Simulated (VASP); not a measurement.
**Sr2NiWO6: magnetic orders**

Is Sr2NiWO6 a ferromagnet or an antiferromagnet at this level? The start is a cell from a database of measured crystal structures.

Calculated with VASP 6.6.1; PBEsol, DFT+U (Ni d 6 eV), spin-polarised, from parallel moments; plane waves and PAW (Sr_sv, Ni, W, O), in the first sound run; inputs show where later runs differ.

This is a report of a sequence of runs, with most program output left out.

### Step 1. The structure

The structure is tetragonal, space group I4/m (No. 87). Conventional cell: a = 5.557 Å, b = 5.557 Å, c = 7.913 Å, α = 90.00°, β = 90.00°, γ = 90.00°. Sr has 12 O at 2.62 to 2.97 Å nearest. Nearest to Ni lie 6 O at 2.02 to 2.04 Å. W has 6 O at 1.92 to 1.94 Å nearest. Nearest to O lie 1 W at 1.92 Å and 1 Ni at 2.04 Å and 4 Sr at 2.62 to 2.97 Å. O has 1 W at 1.94 Å and 1 Ni at 2.02 Å and 4 Sr at 2.78 Å nearest. Farther neighbours and most contacts between anions are not listed.

Structure file:

```cif
data_structure
_symmetry_space_group_name_H-M 'P 1'
_symmetry_Int_Tables_number 1
_cell_length_a 5.5763
_cell_length_b 5.5763
_cell_length_c 5.5763
_cell_angle_alpha 120.228
_cell_angle_beta 120.228
_cell_angle_gamma 89.606
_cell_volume 122.18
loop_
_atom_site_label
_atom_site_type_symbol
_atom_site_fract_x
_atom_site_fract_y
_atom_site_fract_z
_atom_site_occupancy
Sr1 Sr 0.75000 0.25000 0.50000 1
Sr2 Sr 0.25000 0.75000 0.50000 1
Ni3 Ni 0.00000 0.00000 0.00000 1
W4 W 0.50000 0.50000 0.00000 1
O5 O 0.22700 0.28900 0.51600 1
O6 O 0.28900 0.77300 0.06200 1
O7 O 0.77300 0.71100 0.48400 1
O8 O 0.71100 0.22700 0.93800 1
O9 O 0.25500 0.25500 0.00000 1
O10 O 0.74500 0.74500 0.00000 1
```

### Step 2. Magnetic order, 10 atoms, start order ferro

Each run starts from other signs of the moments at the same geometry and cutoff; gentle mixing helps it keep them. Any wave vector in a name is a fraction of the reciprocal vectors of the first cell as typed.

INCAR

```
SYSTEM = Sr2NiWO6
PREC = Normal
ENCUT = 480
EDIFF = 1E-06
NELM = 150
ISMEAR = -1
SIGMA = 0.1
LREAL = .FALSE.
ALGO = Normal
GGA = PS
NBANDS = 51
ISPIN = 2
MAGMOM = 0 0 2 0 0 0 0 0 0 0
LDAU = .TRUE.
LDAUTYPE = 2
LDAUL = -1 2 -1 -1
LDAUU = 0 6 0 0
LDAUJ = 0 0 0 0
LDAUPRINT = 1
LASPH = .TRUE.
LMAXMIX = 4
LORBIT = 11
LWAVE = .FALSE.
LCHARG = .TRUE.
KPAR = 4
AMIX = 0.2
BMIX = 1E-04
AMIX_MAG = 0.8
BMIX_MAG = 1E-04
```

POSCAR

```
Sr2NiWO6
1.0
   -2.7785500000      2.7785500000      3.9565500000
    2.7785500000     -2.7785500000      3.9565500000
    2.7785500000      2.7785500000     -3.9565500000
Sr Ni W O
2 1 1 6
Direct
    0.7500000000      0.2500000000      0.5000000000
    0.2500000000      0.7500000000      0.5000000000
    0.0000000000      0.0000000000      0.0000000000
    0.5000000000      0.5000000000      0.0000000000
    0.2270000000      0.2890000000      0.5160000000
    0.2890000000      0.7730000000      0.0620000000
    0.7730000000      0.7110000000      0.4840000000
    0.7110000000      0.2270000000      0.9380000000
    0.2550000000      0.2550000000      0.0000000000
    0.7450000000      0.7450000000      0.0000000000
```

KPOINTS

```
Automatic mesh
0
Gamma
6 6 6
0 0 0
```

PAW data sets: Sr_sv, Ni, W and O (PBE family, release 64).

The run is started by

```console
> mpirun -np 4 vasp_std
```

It took 66 s on 4 MPI ranks of Intel Xeon 6975P-C (Granite Rapids), shared host; peak memory 1.6 GiB.

The cell holds one magnetic atom, so no antiferromagnetic order fits into it. The gap is read on the k-mesh alone, so it is an upper bound where the band edges lie off the mesh. The PAW data sets were made with PBE, which is usual practice but a small mismatch for other functionals. The data set W keeps the semicore shell frozen, which is cheaper and a little less accurate.

This step gave:

```
electronic cycles                                 : 25
electrons                                         : 72
free energy (TOTEN)                               : -77.0215 eV
Fermi energy                                      : 4.646 eV
moment of the cell, from the last line of the log : 2 μB
metallic                                          : no
gap on the k-mesh                                 : 2.771 eV
least direct gap on the k-mesh                    : 3.035 eV
```

Spin moment in the PAW sphere by atom:

```csv
atom,spin moment in the PAW sphere (μB)
Sr1,0.00
Sr2,0.00
Ni3,1.80
W4,0.05
O5,0.03
O6,0.03
O7,0.03
O8,0.03
O9,0.03
O10,0.03
```

Force by atom:

```csv
atom,x (eV/Å),y (eV/Å),z (eV/Å),size
Sr1,0.000,0.000,0.000,0.000
Sr2,0.000,0.000,0.000,0.000
Ni3,0.000,0.000,0.000,0.000
W4,0.000,0.000,0.000,0.000
O5,-0.118,-0.199,0.000,0.232
O6,0.199,-0.118,0.000,0.232
O7,0.118,0.199,0.000,0.232
O8,-0.199,0.118,0.000,0.232
O9,0.000,0.000,0.248,0.248
O10,0.000,0.000,-0.248,0.248
```

Spin density in the ac plane of the conventional cell at fractional y = 0.000, with atoms of Sr and Ni and W and O within 0.2 Å of it.

Ten even steps from '0' (0.0 e/Å³) to '9' (2.7 e/Å³), each cell a mean:
```
820000000000005
300000000000001
000000000000000
000000000000000
000000000000000
000000000000000
000000000000000
000000000000000
000000000000000
000000000000000
000000000000000
000000000000000
000000000000000
000000000000000
000000000000000
000000000000000
000000000000000
000000000000000
000000000000000
500000000000003
930000000000017
```
Columns run along a (5.6 Å), rows up along c (7.9 Å), edges of the conventional cell, whose origin can differ from the input's. Atoms in or near the plane, at fractional coordinates: Sr at (0.50, 0.75), Sr at (0.50, 0.25), Ni at (0.00, 0.00), W at (0.00, 0.50), O at (0.00, 0.26), O at (0.00, 0.74).

Valence density in the ac plane of the conventional cell at fractional y = 0.000, with atoms of Sr and Ni and W and O within 0.2 Å of it. It is the smooth field of the valence electrons, not physical close to the nuclei.

Ten steps, logarithmic in the rise over the least value, from '0' (0 e/Å³) to '9' (11 e/Å³), each cell a mean:
```
973110000001268
642100011000135
321001343200123
642013566420135
863125677631258
874125677631258
753113566421246
432101343210134
332110111011123
332211000012233
433211000012233
332210000011233
332111222111123
542112455310135
863114676531257
874125677631258
763114676531247
431002455310124
331001222100123
763100000001257
984110000011269
```
Columns run along a (5.6 Å), rows up along c (7.9 Å), edges of the conventional cell, whose origin can differ from the input's. Atoms in or near the plane, at fractional coordinates: Sr at (0.50, 0.75), Sr at (0.50, 0.25), Ni at (0.00, 0.00), W at (0.00, 0.50), O at (0.00, 0.26), O at (0.00, 0.74).

The largest moment at the end is 1.80 μB, and the moments of the cell sum to 2.00 μB.

### Step 3. Magnetic order, 20 atoms, start order antiferro q=(0,0,1/2)

This step: PBEsol, DFT+U (Ni d 6 eV), spin-polarised, from moments of both signs; plane waves and PAW (Sr_sv, Ni, W, O) (VASP 6.6.1).

System of this step: Sr2NiWO6. The structure is tetragonal, space group I4/m (No. 87). The conventional cell has a = 5.557 Å, b = 5.557 Å, c = 7.913 Å, α = 90.00°, β = 90.00°, γ = 90.00°. Nearest to Sr lie 12 O at 2.62 to 2.97 Å. Nearest to Ni lie 6 O at 2.02 to 2.04 Å. Nearest to W lie 6 O at 1.92 to 1.94 Å. Nearest to O lie 1 W at 1.92 Å and 1 Ni at 2.04 Å and 4 Sr at 2.62 to 2.97 Å. O has 1 W at 1.92 Å and 1 Ni at 2.04 Å and 4 Sr at 2.62 to 2.97 Å nearest. O has 1 W at 1.94 Å and 1 Ni at 2.02 Å and 4 Sr at 2.78 Å nearest. Farther neighbours and most contacts between anions are not listed.

Changes to INCAR since step 2:

```diff
@@ -7,8 +7,8 @@
 SIGMA = 0.1
-LREAL = .FALSE.
+LREAL = Auto
 ALGO = Normal
 GGA = PS
-NBANDS = 51
+NBANDS = 102
 ISPIN = 2
-MAGMOM = 0 0 2 0 0 0 0 0 0 0
+MAGMOM = 0 0 0 0 2 -2 0 0 0 0 0 0 0 0 0 0 0 0 0 0
 LDAU = .TRUE.
```

POSCAR

```
Sr2NiWO6
1.0
   -2.7785500000      2.7785500000      3.9565500000
    2.7785500000     -2.7785500000      3.9565500000
    5.5571000000      5.5571000000     -7.9131000000
Sr Ni W O
4 2 2 12
Direct
    0.7500000000      0.2500000000      0.2500000000
    0.7500000000      0.2500000000      0.7500000000
    0.2500000000      0.7500000000      0.2500000000
    0.2500000000      0.7500000000      0.7500000000
    0.0000000000      0.0000000000      0.0000000000
    0.0000000000      0.0000000000      0.5000000000
    0.5000000000      0.5000000000      0.0000000000
    0.5000000000      0.5000000000      0.5000000000
    0.2270000000      0.2890000000      0.2580000000
    0.2270000000      0.2890000000      0.7580000000
    0.2890000000      0.7730000000      0.0310000000
    0.2890000000      0.7730000000      0.5310000000
    0.7730000000      0.7110000000      0.2420000000
    0.7730000000      0.7110000000      0.7420000000
    0.7110000000      0.2270000000      0.4690000000
    0.7110000000      0.2270000000      0.9690000000
    0.2550000000      0.2550000000      0.0000000000
    0.2550000000      0.2550000000      0.5000000000
    0.7450000000      0.7450000000      0.0000000000
    0.7450000000      0.7450000000      0.5000000000
```

KPOINTS

```
Automatic mesh
0
Gamma
6 6 3
0 0 0
```

The run is started by

```console
> mpirun -np 4 vasp_std
```

It took 6.5 min on 4 MPI ranks; peak memory 3.7 GiB.

The magnetic state follows from one typed start and may not be the lowest.

Numbers from this step:

| Property | Result |
| --- | --- |
| electronic cycles | 26 |
| electrons | 144 |
| free energy (TOTEN) | -154.0561 eV |
| Fermi energy | 4.649 eV |
| gap on the k-mesh | 2.824 eV |
| least direct gap on the k-mesh | 3.023 eV |

Spin moment in the PAW sphere by atom:

```csv
atom,spin moment in the PAW sphere (μB)
Sr1,0.00
Sr2,0.00
Sr3,0.00
Sr4,0.00
Ni5,1.80
Ni6,-1.80
W7,0.02
W8,-0.02
O9,0.03
O10,-0.03
O11,0.03
O12,-0.03
O13,-0.03
O14,0.03
O15,-0.03
O16,0.03
O17,0.03
O18,-0.03
O19,0.03
O20,-0.03
```

Force by atom:

```csv
atom,x (eV/Å),y (eV/Å),z (eV/Å),size
Sr1,0.000,0.000,0.000,0.000
Sr2,0.000,0.000,0.000,0.000
Sr3,0.000,0.000,0.000,0.000
Sr4,0.000,0.000,0.000,0.000
Ni5,0.000,0.000,0.000,0.000
Ni6,0.000,0.000,0.000,0.000
W7,0.000,0.000,0.000,0.000
W8,0.000,0.000,0.000,0.000
O9,-0.127,-0.202,0.000,0.238
O10,-0.127,-0.202,0.000,0.238
O11,0.200,-0.125,0.000,0.236
O12,0.200,-0.125,0.000,0.236
O13,0.127,0.202,0.000,0.238
O14,0.127,0.202,0.000,0.238
O15,-0.200,0.125,0.000,0.236
O16,-0.200,0.125,0.000,0.236
O17,0.000,0.000,0.237,0.237
O18,0.000,0.000,0.237,0.237
O19,0.000,0.000,-0.237,0.237
O20,0.000,0.000,-0.237,0.237
```

Spin density in the ab plane at fractional z = 0.000, with atoms of Ni and W and O within 0.2 Å of it.

Values in e/Å³, 15 rows by 15 columns, each cell a mean:
```
2.2 1.2 0.1 0.0 0.0 0.0 0.0 0.0 0.0 0.0 0.0 0.0 0.0 0.5 1.9
0.4 0.4 0.1 0.0 0.0 0.0 0.0 0.0 0.0 0.0 0.0 0.0 0.0 0.1 0.5
0.0 0.0 0.0 0.0 0.0 0.0 0.0 0.0 0.0 0.0 0.0 0.1 0.0 0.0 0.0
0.0 0.0 0.0 0.1 0.0 0.0 0.0 0.0 0.0 0.0 0.0 0.1 0.1 0.0 0.0
0.0 0.0 0.0 0.0 0.0 0.0 0.0 0.0 0.0 0.0 0.0 0.0 0.0 0.0 0.0
0.0 0.0 0.0 0.0 0.0 0.0 0.0 0.0 0.0 0.0 0.0 0.0 0.0 0.0 0.0
0.0 0.0 0.0 0.0 0.0 0.0 0.0 0.0 0.0 0.0 0.0 0.0 0.0 0.0 0.0
0.0 0.0 0.0 0.0 0.0 0.0 0.0 0.0 0.0 0.0 0.0 0.0 0.0 0.0 0.0
0.0 0.0 0.0 0.0 0.0 0.0 0.0 0.0 0.0 0.0 0.0 0.0 0.0 0.0 0.0
0.0 0.0 0.0 0.0 0.0 0.0 0.0 0.0 0.0 0.0 0.0 0.0 0.0 0.0 0.0
0.0 0.0 0.0 0.0 0.0 0.0 0.0 0.0 0.0 0.0 0.0 0.0 0.0 0.0 0.0
0.0 0.0 0.0 0.1 0.0 0.0 0.0 0.0 0.0 0.0 0.0 0.1 0.0 0.0 0.0
0.1 0.1 0.0 0.0 0.0 0.0 0.0 0.0 0.0 0.0 0.0 0.0 0.0 0.1 0.1
1.3 0.9 0.1 0.0 0.0 0.0 0.0 0.0 0.0 0.0 0.0 0.0 0.0 0.4 1.2
2.9 1.3 0.1 0.0 0.0 0.0 0.0 0.0 0.0 0.0 0.0 0.0 0.0 0.4 2.2
```
Columns run along a (5.6 Å), rows up along b (5.6 Å). Atoms in or near the plane, at fractional coordinates: Ni at (0.00, 0.00), W at (0.50, 0.50), O at (0.26, 0.26), O at (0.74, 0.74).

Valence density in the ab plane at fractional z = 0.000, with atoms of Ni and W and O within 0.2 Å of it. It is the smooth field of the valence electrons, not physical close to the nuclei.

Ten even steps from '_' (0 e/Å³) to '@' (12 e/Å³), each cell a mean:
```
##::______________________..++
..__________________________..
______::::..________::--::____
____..--==..______..--**--____
______::--..________::--::____
______________________..______
______________________________
______________________________
______________________________
______..::..________......____
____..==++::________--==::____
____..====..________::--::____
______....____________..______
==..________________________::
@@==______________________..##
```
Columns run along a (5.6 Å), rows up along b (5.6 Å). Atoms in or near the plane, at fractional coordinates: Ni at (0.00, 0.00), W at (0.50, 0.50), O at (0.26, 0.26), O at (0.74, 0.74).

The largest moment at the end is 1.80 μB, and the moments of the cell sum to 0.00 μB.

### Step 4. Magnetic order, 20 atoms, start order antiferro q=(0,1/2,0)

Changes to INCAR since step 3:

```diff
@@ -23,3 +23,3 @@
 LWAVE = .FALSE.
-LCHARG = .TRUE.
+LCHARG = .FALSE.
 KPAR = 4
```

POSCAR

```
Sr2NiWO6
1.0
   -2.7785500000      2.7785500000      3.9565500000
    5.5571000000     -5.5571000000      7.9131000000
    2.7785500000      2.7785500000     -3.9565500000
Sr Ni W O
4 2 2 12
Direct
    0.7500000000      0.1250000000      0.5000000000
    0.7500000000      0.6250000000      0.5000000000
    0.2500000000      0.3750000000      0.5000000000
    0.2500000000      0.8750000000      0.5000000000
    0.0000000000      0.0000000000      0.0000000000
    0.0000000000      0.5000000000      0.0000000000
    0.5000000000      0.2500000000      0.0000000000
    0.5000000000      0.7500000000      0.0000000000
    0.2270000000      0.1445000000      0.5160000000
    0.2270000000      0.6445000000      0.5160000000
    0.2890000000      0.3865000000      0.0620000000
    0.2890000000      0.8865000000      0.0620000000
    0.7730000000      0.3555000000      0.4840000000
    0.7730000000      0.8555000000      0.4840000000
    0.7110000000      0.1135000000      0.9380000000
    0.7110000000      0.6135000000      0.9380000000
    0.2550000000      0.1275000000      0.0000000000
    0.2550000000      0.6275000000      0.0000000000
    0.7450000000      0.3725000000      0.0000000000
    0.7450000000      0.8725000000      0.0000000000
```

KPOINTS

```
Automatic mesh
0
Gamma
6 3 6
0 0 0
```

The run is started by

```console
> mpirun -np 4 vasp_std
```

The job ended after 11 min (4 MPI ranks; peak memory 5.4 GiB).

The largest moment at the end is 1.79 μB, and the moments of the cell sum to 0.00 μB.

### Step 5. Magnetic order, 20 atoms, start order antiferro q=(1/2,1/2,1/2)

INCAR is that of step 4.

POSCAR

```
Sr2NiWO6
1.0
   -5.5571000000      5.5571000000      7.9131000000
    0.0000000000      0.0000000000      7.9131000000
    0.0000000000      5.5571000000      0.0000000000
Sr Ni W O
4 2 2 12
Direct
    0.0000000000      0.2500000000      0.5000000000
    0.5000000000      0.2500000000      0.5000000000
    0.5000000000      0.7500000000      0.5000000000
    0.0000000000      0.7500000000      0.5000000000
    0.0000000000      0.0000000000      0.0000000000
    0.5000000000      0.0000000000      0.0000000000
    0.0000000000      0.5000000000      0.0000000000
    0.5000000000      0.5000000000      0.0000000000
    0.7110000000      0.2890000000      0.5160000000
    0.2110000000      0.2890000000      0.5160000000
    0.7270000000      0.7730000000      0.0620000000
    0.2270000000      0.7730000000      0.0620000000
    0.7890000000      0.7110000000      0.4840000000
    0.2890000000      0.7110000000      0.4840000000
    0.7730000000      0.2270000000      0.9380000000
    0.2730000000      0.2270000000      0.9380000000
    0.0000000000      0.2550000000      0.0000000000
    0.5000000000      0.2550000000      0.0000000000
    0.0000000000      0.7450000000      0.0000000000
    0.5000000000      0.7450000000      0.0000000000
```

KPOINTS

```
Automatic mesh
0
Gamma
3 6 6
0 0 0
```

The run is started by

```console
> mpirun -np 4 vasp_std
```

Elapsed: 6.1 min, on 4 MPI ranks; peak memory 3 GiB.

Spin moment in the PAW sphere by atom:

```csv
atom,spin moment in the PAW sphere (μB)
Sr1,0.00
Sr2,0.00
Sr3,0.00
Sr4,0.00
Ni5,1.80
Ni6,-1.80
W7,-0.02
W8,0.02
O9,0.03
O10,-0.03
O11,-0.03
O12,0.03
O13,-0.03
O14,0.03
O15,0.03
O16,-0.03
O17,0.03
O18,-0.03
O19,0.03
O20,-0.03
```

The largest moment at the end is 1.80 μB, and the moments of the cell sum to 0.00 μB.

### Step 6. Summary

This step: collinear magnetic orders, PBEsol, DFT+U (Ni d 6 eV); plane waves and PAW (VASP 6.6.1).

This step runs nothing: it gathers the runs above.

This step gave:

- mean moment in the lowest run: 1.789 μB

Orders, by row:

```csv
order,signs,energy above the lowest (meV/magnetic atom),total moment (μB),mean moment on carriers (μB),gap on the mesh (eV),"signs at the end, of the atoms given a moment"
ferro,+,17.76,2,1.801,2.771,+
"antiferro q=(0,0,1/2)",+-,11.25,0,1.8,2.824,+-
"antiferro q=(0,1/2,0)",+-,0,0,1.789,3.039,+-
"antiferro q=(1/2,1/2,1/2)",+-,11.59,0,1.801,2.806,+-
```

### Step 7. Summary of results

```json
{
 "lowest order": "antiferro q=(0,1/2,0)",
 "mean moment in the lowest run": "1.79 μB"
}
```

In words: The lowest run started as antiferro q=(0,1/2,0) and holds 1.79 μB on average over the atoms that were given a moment; the next state, from antiferro q=(0,0,1/2), lies 11.2 meV a magnetic atom higher. It ends with the signs +- and a net moment of 0.00 μB a cell: opposed moments that cancel. The cell was not relaxed for each state; their pressures run from -2.3 to -2.2 GPa, which can move the order. Only these collinear orders were tried, and their comparison leaves spin-orbit coupling out.

[Lines on the potential files, build, host, timing and source positions are cut from VASP's logs without a mark.]

[Logs are printed without paths, hosts, clocks, repeated set-up lines and the standing remarks that a program may print on its own settings, such as how far it seeks lower states.]

[Hosts, paths, dates, database ids (printed as entryN), source tags and the programs' standing remarks are cut or masked in the printed files.]

[Runs that stopped without an error message from VASP are left out.]

[In band tables of VASP the shares of atoms and orbitals are scaled to a sum of 1 inside the atoms' spheres.]
